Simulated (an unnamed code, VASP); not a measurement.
# SiNi in two plane-wave programs, part 2 of 2

One calculation is typed for both programs; each brings its own data sets. How far apart do they land? Of the first pair: The cell is taken from a series of runs on this material, whose earlier steps may have relaxed, scaled, displaced or heated it; both programs get it as it stands.

VASP 6.6.1 and the unnamed code.

So far: Starting point; the unnamed code: relaxation of cell and atoms, PBE with D3(BJ); VASP: relaxation of cell and atoms, PBE with D3(BJ); Side by side.

## Step 5: unnamed code: relaxation of cell and atoms, BLYP

Level of this step: the unnamed code beside VASP: Kohn-Sham DFT, plane waves, BLYP (unnamed code).

The relaxed volume is the usual yardstick between codes: in a stiff, nearly cubic crystal its relative difference is about their pressure difference at one cell divided by the bulk modulus.

The two relaxations start from unlike cells of this crystal, so only their ends are compared.

The input, input.yaml:

```yaml
crystal:
  lattice:
    - [2.94277066, 0.0, 0.0]
    - [0.0, 3.28032554, 0.0]
    - [0.0, 0.0, 4.67744676]
  atoms:
    - { symbol: Si, position: [0.0, 0.0, 0.15685684] }
    - { symbol: Si, position: [0.5, 0.5, 0.84314316] }
    - { symbol: Ni, position: [0.0, 0.0, 0.65750441] }
    - { symbol: Ni, position: [0.5, 0.5, 0.34249559] }
kpoints:
  mp_grid: { grid: [12, 10, 8] }
hamiltonian:
  xc: blyp
scf:
  occupations: { method: gaussian, width: 0.1 }
output:
  forces: true
  stress: true
  eigenvalues: true
relax:
  adjacent_minimum: "off"
  f_tol: 0.005
  max_steps: 60
  cell: { stress_tol: 0.03 }
```

Started as:

```
$ dft run input.yaml --threads 4 --pin off --max-ram 8192MiB --backend cpu --events-out ev --progress --plain --runs-dir out
```

Numbers of over 12 decimals in the logs are rounded to 6 here.

Output:

```text
[...]
Crystal: 4 atoms, lattice volume = 45.153 Å³
Basis set: ecut = 420 eV, 893 PW (Γ), exchange–correlation on 40×48×64 points (8 copies of the dense FFT grid, shifted against one another)
Bands: 27, of which v1, the nominal top of the filled ones, is band 22 counted from 1 (21 counted from 0)
Symmetry: 8 space group operations
[...]
k-points: 210 of 960
[...]
--- Relaxed structure (14 steps of the walk, 13 accepted, 2 SCFs on fresh bases) ---
[...]
cell:  # Å, volume = 49.8900 Å³
    - [3.258504, 0.0, 0.0]
    - [0.0, 3.239155, 0.0]
    - [0.0, 0.0, 4.726755]
  atoms:
    - { symbol: Si, position: [0.0, 0.0, 0.161883] }
    - { symbol: Si, position: [0.5, 0.5, 0.838117] }
    - { symbol: Ni, position: [0.0, 0.0, 0.663050] }
    - { symbol: Ni, position: [0.5, 0.5, 0.336950] }
[key lines of the parts left out:]
SCF converged after 6 iterations
Free energy (F): -12976.316107 eV
Fermi energy:    14.826866 eV
P = ⅓ Tr σ = 0.0020 GPa (0.020 kbar)
```

Wall time 2.3 min (4 threads of Arm Neoverse V2, shared host); peak memory 0.56 GiB.

## Step 6: VASP: relaxation of cell and atoms, BLYP

Its own start cell and the same functional (in two slightly different forms), mesh and smearing now go to VASP, with its own data sets.

The input, INCAR:

```
SYSTEM = SiNi
PREC = Accurate
ENCUT = 600
EDIFF = 1E-07
NELM = 120
ISMEAR = 0
SIGMA = 0.1
LREAL = .FALSE.
ALGO = Normal
GGA = B5
ALDAX = 1
AGGAX = 1
AGGAC = 1
ALDAC = 0
NBANDS = 20
LASPH = .TRUE.
LORBIT = 11
LWAVE = .FALSE.
LCHARG = .FALSE.
ISIF = 3
IBRION = 2
NSW = 80
EDIFFG = -0.005
GGA_COMPAT = .FALSE.
NELMIN = 4
KPAR = 2
```

The input, POSCAR:

```
SiNi
1.0
    3.2918863380      0.0000000000      0.0000000000
    0.0000000000      3.2079275991      0.0000000000
    0.0000000000      0.0000000000      4.7396840222
Si Ni
2 2
Direct
    0.0000000000      0.0000000000      0.1621409698
    0.4999998301      0.5000000000      0.8378590302
    0.0000000000      0.0000000000      0.6633172769
    0.4999998301      0.5000000000      0.3366827231
```

The input, KPOINTS:

```
Automatic mesh
0
Gamma
12 10 8
0 0 0
```

Potentials, in the order of the species: Si and Ni (PBE family, release 64).

Started as:

```
$ mpirun -np 2 vasp_std
```

Output:

```text
[banner, memory and clock lines left out]
running    2 mpi-ranks, on    1 nodes
[...]
|                                                                             |
|               ----> ADVICE to this user running VASP <----                  |
|                                                                             |
|     You enforced a specific xc type in the INCAR file but a different       |
|     [... a line on the potential file left out ...]
|     I HOPE YOU KNOW WHAT YOU ARE DOING!                                     |
|                                                                             |

 LDA part: xc-table for (Slater(with rela. corr.)+VWN5), standard interpolation
 POSCAR, INCAR and KPOINTS ok, starting setup
[...]
entering main loop
       N       E                     dE             d eps       ncg     rms          rms(c)
DAV:   1     0.154534851839E+03    0.15453E+03   -0.13777E+04  8400   0.180E+03
DAV:   2    -0.138803837483E+02   -0.16842E+03   -0.16140E+03  8412   0.316E+02
[...]
DAV:   4    -0.195166124626E+02    0.49791E-05   -0.87861E-05  8704   0.594E-02    0.130E-02
DAV:   5    -0.195166099968E+02    0.24658E-05   -0.73984E-06 12036   0.437E-02    0.323E-03
DAV:   6    -0.195166099179E+02    0.78976E-07   -0.77686E-07  9272   0.671E-03
   2 F= -.19516610E+02 E0= -.19512723E+02  d E =-.307302E-05
 trial-energy change:   -0.000003  1 .order   -0.000009   -0.000024    0.000006
 step:   0.5041(harm=  0.7971)  dis= 0.00007  next Energy=   -19.516612 (dE=-0.531E-05)
[...]
N       E                     dE             d eps       ncg     rms          rms(c)
DAV:   1    -0.195166906552E+02   -0.80658E-04   -0.85215E-04  9332   0.460E-01    0.829E-02
DAV:   2    -0.195168132374E+02   -0.12258E-03   -0.15148E-03  9480   0.740E-01    0.117E-01
DAV:   3    -0.195166137883E+02    0.19945E-03   -0.64253E-04  9408   0.499E-01    0.133E-02
DAV:   4    -0.195166121886E+02    0.15997E-05   -0.21081E-05  8688   0.298E-02    0.628E-03
DAV:   5    -0.195166116332E+02    0.55541E-06   -0.18455E-06 11984   0.218E-02    0.149E-03
DAV:   6    -0.195166116228E+02    0.10335E-07   -0.16898E-07  5340   0.342E-03
   3 F= -.19516612E+02 E0= -.19512718E+02  d E =-.477799E-05
[...]
reached required accuracy - stopping structural energy minimisation
```

Parts of OUTCAR (step 6):

```text
  Total       -0.0111615      0.0111048      0.0187991      0.0000000      0.0000000      0.0000000
  in kB       -0.3574227      0.3556082      0.6020011      0.0000000      0.0000000      0.0000000
  external PRESSURE =       0.2000622 kB  Pullay stress =       0.0000000 kB

 POSITION                                       TOTAL-FORCE (eV/Angst)
 -----------------------------------------------------------------------------------
      0.00000      0.00000      0.76851         0.000000      0.000000      0.000707
      1.64555      1.60381      3.97092         0.000000      0.000000     -0.000707
      0.00000      0.00000      3.14367         0.000000      0.000000     -0.002672
      1.64555      1.60381      1.59576         0.000000      0.000000      0.002672
 -----------------------------------------------------------------------------------
    total drift:                                0.000035      0.000000      0.000033

  FREE ENERGIE OF THE ION-ELECTRON SYSTEM (eV)
  ---------------------------------------------------
  free  energy   TOTEN  =       -19.5166116228 eV

  energy  without entropy=      -19.5088242155  energy(sigma->0) =      -19.51271792

[... 2 parts as in an earlier step ...]

[... 2 further parts left out ...]
[key lines of the parts left out:]
E-fermi :  10.6477
```

## Step 7: Side by side

What differs besides the data sets and the points named for the pairs above, as far as they apply: the data sets hold 44 valence electrons in the unnamed code (on its default PAW (the set named soft_2) files) and 28 in VASP; the unnamed code makes its cores anew for this functional, VASP keeps those of its PBE data sets; VASP's log shows a relativistic correction to its local exchange, the unnamed code's none. Total energies have different zeros and are not compared.

Compared:

```csv
quantity,unnamed code,VASP,difference
volume (Å³),49.89,50.03,-0.28 %
"edge a after relaxation, in the typed setting (Å)",3.259,3.291,-0.99 %
"edge b after relaxation, in the typed setting (Å)",3.239,3.208,+0.99 %
"edge c after relaxation, in the typed setting (Å)",4.727,4.739,-0.27 %
```

## Step 8: Results

```
difference in edge a after relaxation, in the typed setting (relaxation of cell and atoms, PBE with D3(BJ)) : 0.068 %
difference in edge a after relaxation, in the typed setting (relaxation of cell and atoms, BLYP)            : -0.99 %
```

In words: The difference in edge a after relaxation, in the typed setting is -0.99 % (relaxation of cell and atoms, BLYP), within the 1.2 % picked in this series as the mark of a large difference, as far as the stopping tolerances let one tell. The data sets hold unlike numbers of valence electrons (44 in the unnamed code and 28 in VASP), so part of the differences may come from the potentials. 1 further pair of this series is not shown here. How closely two codes agree says nothing of how well the functional describes the real material.

[Lines on the potential files, build, host, timing and source positions are cut from VASP's logs without a mark.]

[Logs are printed without paths, hosts, clocks, repeated set-up lines and the standing remarks that a program may print on its own settings, such as how far it seeks lower states.]

[Hosts, paths, dates, database ids (printed as entryN), source tags and the programs' standing remarks are cut or masked in the printed files.]

[VASP runs that did not converge can be left out without a line of their own.]
